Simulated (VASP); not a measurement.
# Mg2Zn (P6_3/mmc) in VASP: further runs, part 2 of 2

VASP 6.6.1. The steps go on from the part before.

**4. Single point, r2SCAN**

This run uses another cell than the first one, of 19.60 Å³/atom.

POSCAR reads:

```
Mg2Zn
1.0
    3.0674732010      0.0000000000      0.0000000000
   -1.5337366005      2.6565100632      0.0000000000
    0.0000000000      0.0000000000     14.4290544315
Mg Zn
4 2
Direct
    0.3333333333      0.6666666667      0.4081770000
    0.3333333333      0.6666666667      0.0918230000
    0.6666666667      0.3333333333      0.9081770000
    0.6666666667      0.3333333333      0.5918230000
    0.6666666667      0.3333333333      0.2500000000
    0.3333333333      0.6666666667      0.7500000000
```

INCAR.step1 reads:

```
SYSTEM = Mg2Zn
PREC     = Accurate       ! precision mode
ENCUT    = 520            ! plane-wave cutoff, eV
ISMEAR   = -1             ! smearing method
SIGMA    = 0.05           ! smearing width, eV
LREAL    = .False.        ! projectors in reciprocal space
LASPH    = .True.         ! aspherical terms in the spheres
NELM     = 60             ! most SCF steps
NBANDS   = 25             ! bands
GGA      = PE             ! functional
ALGO     = Normal         ! electronic algorithm
EDIFF    = 1E-4           ! SCF threshold, eV
LWAVE    = .True.         ! write WAVECAR
LCHARG   = .False.        ! write CHGCAR
```

INCAR.step2 reads:

```
SYSTEM = Mg2Zn
PREC     = Accurate       ! precision mode
ENCUT    = 520            ! plane-wave cutoff, eV
EDIFF    = 1E-7           ! SCF threshold, eV
ISMEAR   = -1             ! smearing method
SIGMA    = 0.05           ! smearing width, eV
LREAL    = .False.        ! projectors in reciprocal space
LASPH    = .True.         ! aspherical terms in the spheres
NELM     = 60             ! most SCF steps
ALGO     = Normal         ! electronic algorithm
ISIF     = 2              ! what is computed and relaxed
LWAVE    = .False.        ! write WAVECAR
LCHARG   = .False.        ! write CHGCAR
METAGGA  = R2SCAN         ! meta-GGA
LMIXTAU  = .True.       
NBANDS   = 25             ! bands
ISTART   = 1
```

KPOINTS reads:

```
Automatic mesh
0
Gamma
  9 9 2
  0 0 0
```

Potentials or basis: VASP PAW PBE potentials, release 64 (Mg, Zn).

Launch:

```
$ cat potpaw_PBE.64/Mg/POTCAR potpaw_PBE.64/Zn/POTCAR > POTCAR
$ cp INCAR.step1 INCAR
$ mpirun -np 1 vasp_std > vasp.out
$ cp INCAR.step2 INCAR
$ mpirun -np 1 vasp_std > vasp.out
```

OUTCAR:

```text
SYSTEM = Mg2Zn
   PREC = Accurate
   ENCUT = 520
   EDIFF = 1E-7
   ISMEAR = -1
   LREAL = .False.
   LASPH = .True.
   NELM = 60
   ISIF = 2
   METAGGA = R2SCAN
   ISTART = 1

 ion  position               nearest neighbor table
   1  0.333  0.667  0.408-   5 2.89   5 2.89   5 2.89   4 3.19   4 3.19   4 3.19
   2  0.333  0.667  0.092-   5 2.89   5 2.89   5 2.89   3 3.19   3 3.19   3 3.19
   3  0.667  0.333  0.908-   6 2.89   6 2.89   6 2.89   2 3.19   2 3.19   2 3.19
   4  0.667  0.333  0.592-   6 2.89   6 2.89   6 2.89   1 3.19   1 3.19   1 3.19
   5  0.667  0.333  0.250-   1 2.89   2 2.89   1 2.89   2 2.89   1 2.89   2 2.89
   6  0.333  0.667  0.750-   3 2.89   4 2.89   3 2.89   4 2.89   3 2.89   4 2.89

  LATTYP: Found a hexagonal cell.
 ALAT       =     3.0674732010
 C/A-ratio  =     4.7038893206

  Lattice vectors:

 A1 = (   3.0674732010,   0.0000000000,   0.0000000000)
 A2 = (  -1.5337366005,   2.6565100632,   0.0000000000)
 A3 = (   0.0000000000,   0.0000000000,  14.4290544315)

Analysis of symmetry for initial positions (statically):
=====================================================================
 Subroutine PRICEL returns:
 Original cell was already a primitive cell.

 Routine SETGRP: Setting up the symmetry group for a
 hexagonal supercell.

 Subroutine GETGRP returns: Found 24 space group operations
 (whereof 12 operations were pure point group operations)
 out of a pool of 24 trial point group operations.

The static configuration has the point symmetry D_3d.
 The point group associated with its full space group is D_6h.

Analysis of symmetry for dynamics (positions and initial velocities):
=====================================================================
 Subroutine PRICEL returns:
 Original cell was already a primitive cell.

 Routine SETGRP: Setting up the symmetry group for a
[... 132 lines left out ...]
   IMIX   =      4    mixing-type and parameters
     AMIX     =   0.40;   BMIX     =  1.00
     AMIX_MAG =   1.60;   BMIX_MAG =  1.00
  volume/ion in A,a.u.               =      19.60       132.24
  Fermi-wavevector in a.u.,A,eV,Ry     =   1.060917  2.004843 15.313971  1.125545
  Thomas-Fermi vector in A             =   2.196315
   LORBIT       =      0    0 simple, 1 ext, 2 COOP (PROOUT), +10 PAW based schemes
   METAGGA = R2SCAN    functional components
   LHFCALC =     F    Hartree Fock is set to
   AEXX    =    0.0000 exact exchange contribution
   IVDW    =     0    specifies the selected vdW correction
   LEPSILON=     F    determine dielectric tensor
   LRPA    =     F    only Hartree local field effects (RPA)
 non-spin polarized calculation
  energy-cutoff  :      520.00
  volume of cell :      117.58
 maximum number of plane-waves:      3185
 NGX is ok and might be reduce to    24
   NGX = 11   NGY = 11   NGZ = 53

 number of electron      32.0000060 magnetization

 Free energy of the ion-electron system (eV)
  ---------------------------------------------------
  ext. energy  EPLUGINS =         0.00000000
  ---------------------------------------------------
  free energy    TOTEN  =       -34.25729645 eV

  energy without entropy =      -34.23839005  energy(sigma->0) =      -34.24784325

 E-fermi :   2.7377     XC(G=0): -10.1285

 val. band max:        2.7316999367   @ k =   0.1111   0.1111   0.0000
 cond. band min:       2.7482525016   @ k =   0.3333   0.2222   0.0000
 fundamental gap:      0.0165525650
 Fermi energy:         2.7377341201

 k-point     1 :       0.0000    0.0000    0.0000
  band No.  band energies     occupation
      1      -5.8153      2.00000
      2      -5.5103      2.00000
      3      -4.9468      2.00000
      4      -4.8689      2.00000
      5      -4.6952      2.00000
      6      -4.6952      2.00000
[... 661 lines left out ...]
     24       6.5442      0.00000
     25       6.6660      0.00000

------------------------ aborting loop because EDIFF is reached ----------------------------------------

  FORCE on cell =-STRESS in cart. coord.  units (eV):
  Direction    XX          YY          ZZ          XY          YZ          ZX
  --------------------------------------------------------------------------------------
  -------------------------------------------------------------------------------------
  Total        0.4801338      0.4801339     -2.0777998      0.0000000      0.0000000      0.0000000
  in kB        6.5424852      6.5424869    -28.3128878      0.0000000      0.0000000      0.0000000
  external PRESSURE =      -5.0759719 kB  Pullay stress =       0.0000000 kB

 VOLUME and BASIS-vectors are now :
 -----------------------------------------------------------------------------
  energy-cutoff  :      520.00
  volume of cell :      117.58
      direct lattice vectors                 reciprocal lattice vectors
     3.067473201  0.000000000  0.000000000     0.326001218  0.188216867  0.000000000
    -1.533736600  2.656510063  0.000000000     0.000000000  0.376433733  0.000000000
     0.000000000  0.000000000 14.429054432     0.000000000  0.000000000  0.069304611

 POSITION                                       TOTAL-FORCE (eV/Angst)
 -----------------------------------------------------------------------------------
     -0.00000      1.77101      5.88961        -0.000000     -0.000000     -0.109389
     -0.00000      1.77101      1.32492         0.000000      0.000000      0.109389
      1.53374      0.88550     13.10414         0.000000      0.000000     -0.109389
      1.53374      0.88550      8.53945         0.000000      0.000000      0.109389
      1.53374      0.88550      3.60726        -0.000000      0.000000     -0.000000
     -0.00000      1.77101     10.82179         0.000000     -0.000000     -0.000000
 -----------------------------------------------------------------------------------
    total drift:                               -0.000000      0.000000      0.000000

  FREE ENERGIE OF THE ION-ELECTRON SYSTEM (eV)
  ---------------------------------------------------
  free  energy   TOTEN  =       -34.2572964468 eV

  energy  without entropy=      -34.2383900478  energy(sigma->0) =      -34.24784325
```

Run time: 3.8 min. Hardware: 1 thread of AMD EPYC 9R45 (Zen 5), shared host; peak memory 0.25 GiB.

What came out:

- Free energy: -34.2573 eV
- Pressure: -0.5 GPa
- Largest force: 0.109 eV/Å
- Band gap on the k mesh: zero (bands 16 and 17 overlap by 2.15 eV)

Forces in eV/Å, atoms in the order of the input:
```
Mg   0.000  0.000 -0.109
Mg   0.000  0.000  0.109
Mg   0.000  0.000 -0.109
Mg   0.000  0.000  0.109
Zn   0.000  0.000  0.000
Zn   0.000  0.000  0.000
```

Caveat: the PAW data sets were made with another functional, which shifts forces and pressure a little.

**5. Single point, r2SCAN**

This run uses another cell than the first one, of 20.00 Å³/atom.

Edit POSCAR of step 4 so:

```diff
@@ -2,5 +2,5 @@
 1.0
-    3.0674732010      0.0000000000      0.0000000000
-   -1.5337366005      2.6565100632      0.0000000000
-    0.0000000000      0.0000000000     14.4290544315
+    3.0882000000      0.0000000000      0.0000000000
+   -1.5441000000      2.6744600000      0.0000000000
+    0.0000000000      0.0000000000     14.5265510000
 Mg Zn
```

INCAR.step1 reads:

```
SYSTEM = Mg2Zn
ALGO = Normal
EDIFF = 1E-4
ENCUT = 520
GGA = PE
ISMEAR = -1
LASPH = .True.
LCHARG = .False.
LREAL = .False.
LWAVE = .True.
NBANDS = 25
NELM = 100
PREC = Accurate
SIGMA = 0.05
```

INCAR.step2 reads:

```
SYSTEM = Mg2Zn
ALGO = Normal
EDIFF = 1E-6
ENCUT = 520
ISIF = 2
ISMEAR = -1
ISTART = 1
LASPH = .True.
LCHARG = .False.
LMIXTAU = .True.
LREAL = .False.
LWAVE = .False.
METAGGA = R2SCAN
NBANDS = 25
NELM = 100
PREC = Accurate
SIGMA = 0.05
```

KPOINTS reads:

```
k-points
0
Gamma
  9 9 2
  0 0 0
```

Launch:

```
$ cat potpaw_PBE.64/Mg/POTCAR potpaw_PBE.64/Zn/POTCAR > POTCAR
$ cp INCAR.step1 INCAR
$ mpirun -np 1 vasp_std > vasp.out
$ cp INCAR.step2 INCAR
$ mpirun -np 1 vasp_std > vasp.out
```

Wall time 2.8 min (1 thread of AMD EPYC 9R45 (Zen 5), shared host); peak memory 0.25 GiB.

It converged, with:

* Free energy: -34.2427 eV
* Pressure: -1.4 GPa
* Largest force: 0.124 eV/Å
* Band gap on the k mesh: zero (bands 16 and 17 overlap by 2.16 eV)

Forces on the atoms (eV/Å):
```
Mg   0.000  0.000 -0.124
Mg   0.000  0.000  0.124
Mg   0.000  0.000 -0.124
Mg   0.000  0.000  0.124
Zn   0.000  0.000  0.000
Zn   0.000  0.000  0.000
```

Stress tensor (GPa, compression positive):
```
-0.28  0.00  0.00
 0.00 -0.28  0.00
 0.00  0.00 -3.62
```

Levels at points of the mesh, in eV from the Fermi level:
| k point | band 13 | band 14 | band 15 | band 16 | band 17 | band 18 | band 19 | band 20 |
| --- | --- | --- | --- | --- | --- | --- | --- | --- |
| (0.00, 0.00, 0.00) | -6.91 | -5.10 | -4.98 | -1.81 | -0.76 | 3.42 | 4.30 | 9.43 |
| (0.00, 0.00, 0.50) | -6.31 | -6.31 | -3.39 | -3.39 | 1.15 | 1.15 | 6.86 | 6.86 |

Caveat: the PAW data sets were made with another functional, which shifts forces and pressure a little.

**6. Single point, r2SCAN**

This run uses another cell than the first one, of 20.40 Å³/atom.

Edit POSCAR of step 5 so:

```diff
@@ -2,5 +2,5 @@
 1.0
-    3.0882000000      0.0000000000      0.0000000000
-   -1.5441000000      2.6744600000      0.0000000000
-    0.0000000000      0.0000000000     14.5265510000
+    3.1086522517      0.0000000000      0.0000000000
+   -1.5543261258      2.6921721718      0.0000000000
+    0.0000000000      0.0000000000     14.6227561282
 Mg Zn
```

Edit INCAR.step1 of step 5 so:

```diff
@@ -11,3 +11,3 @@
 NBANDS = 25
-NELM = 100
+NELM = 60
 PREC = Accurate
```

INCAR.step2 reads:

```
SYSTEM = Mg2Zn
ALGO = Normal
EDIFF = 1E-6
ENCUT = 520
ISIF = 2
ISMEAR = -1
ISTART = 1
LASPH = .True.
LCHARG = .True.
LELF = .True.
LMIXTAU = .True.
LREAL = .False.
LVHAR = .True.
LWAVE = .False.
METAGGA = R2SCAN
NBANDS = 25
NELM = 60
PREC = Accurate
SIGMA = 0.05
```

KPOINTS is that of step 5.

Potentials or basis: VASP PAW PBE potentials, release 64 (Mg, Zn).

Launch:

```
$ cat potpaw_PBE.64/Mg/POTCAR potpaw_PBE.64/Zn/POTCAR > POTCAR
$ cp INCAR.step1 INCAR
$ mpirun -np 1 vasp_std > vasp.out
$ cp INCAR.step2 INCAR
$ mpirun -np 1 vasp_std > vasp.out
```

It took 2.6 min on 1 thread of AMD EPYC 9R45 (Zen 5), shared host; peak memory 0.25 GiB.

The run converged. Its results:

```
Free energy            : -34.2157 eV
Pressure               : -2.2 GPa
Largest force          : 0.135 eV/Å
Band gap on the k mesh : zero (bands 16 and 17 overlap by 2.17 eV)
```

Forces on the atoms (eV/Å):
```
Mg   0.000  0.000 -0.135
Mg   0.000  0.000  0.135
Mg   0.000  0.000 -0.135
Mg   0.000  0.000  0.135
Zn   0.000  0.000  0.000
Zn   0.000  0.000  0.000
```

Stress tensor (GPa, compression positive):
```
-1.14  0.00  0.00
 0.00 -1.14  0.00
 0.00  0.00 -4.41
```

Levels at points of the mesh, in eV from the Fermi level:
| k point | band 12 | band 13 | band 14 | band 15 | band 16 | band 17 | band 18 | band 19 | band 20 | band 21 |
| --- | --- | --- | --- | --- | --- | --- | --- | --- | --- | --- |
| (0.00, 0.00, 0.00) | -7.21 | -6.83 | -5.04 | -4.92 | -1.77 | -0.77 | 3.38 | 4.24 | 9.34 | 10.82 |
| (0.00, 0.00, 0.50) | -7.21 | -6.23 | -6.23 | -3.35 | -3.35 | 1.13 | 1.13 | 6.78 | 6.78 | 11.80 |

Caveat: the PAW data sets were made with another functional, which shifts forces and pressure a little.

**7. Overview**

```csv
cell,gap on the mesh (eV),pressure (GPa),largest force (eV/Å)
"a = 3.025, b = 3.025, c = 14.230 Å, angles 90.0, 90.0, 120.0°, 6 atoms",none,1.6,0.07
"a = 3.046, b = 3.046, c = 14.330 Å, angles 90.0, 90.0, 120.0°, 6 atoms",none,0.5,0.09
"a = 3.067, b = 3.067, c = 14.429 Å, angles 90.0, 90.0, 120.0°, 6 atoms",none,-0.5,0.11
"a = 3.088, b = 3.088, c = 14.527 Å, angles 90.0, 90.0, 120.0°, 6 atoms",none,-1.4,0.12
"a = 3.109, b = 3.109, c = 14.623 Å, angles 90.0, 90.0, 120.0°, 6 atoms",none,-2.2,0.14
```

Alike in all rows: task single point; level r2SCAN; potentials or basis VASP PAW PBE potentials, release 64 (Mg, Zn); no spin polarisation; k mesh 9 × 9 × 2; cutoff (eV) 520; smearing fermi-dirac 0.05 eV.

Caveats: the PAW data sets were made with another functional, which shifts forces and pressure a little.

Total energies depend on the potentials used, so only differences within one code and one set of settings carry meaning.

The gap in the log of VASP goes by the Fermi energy; the results here count the filled bands.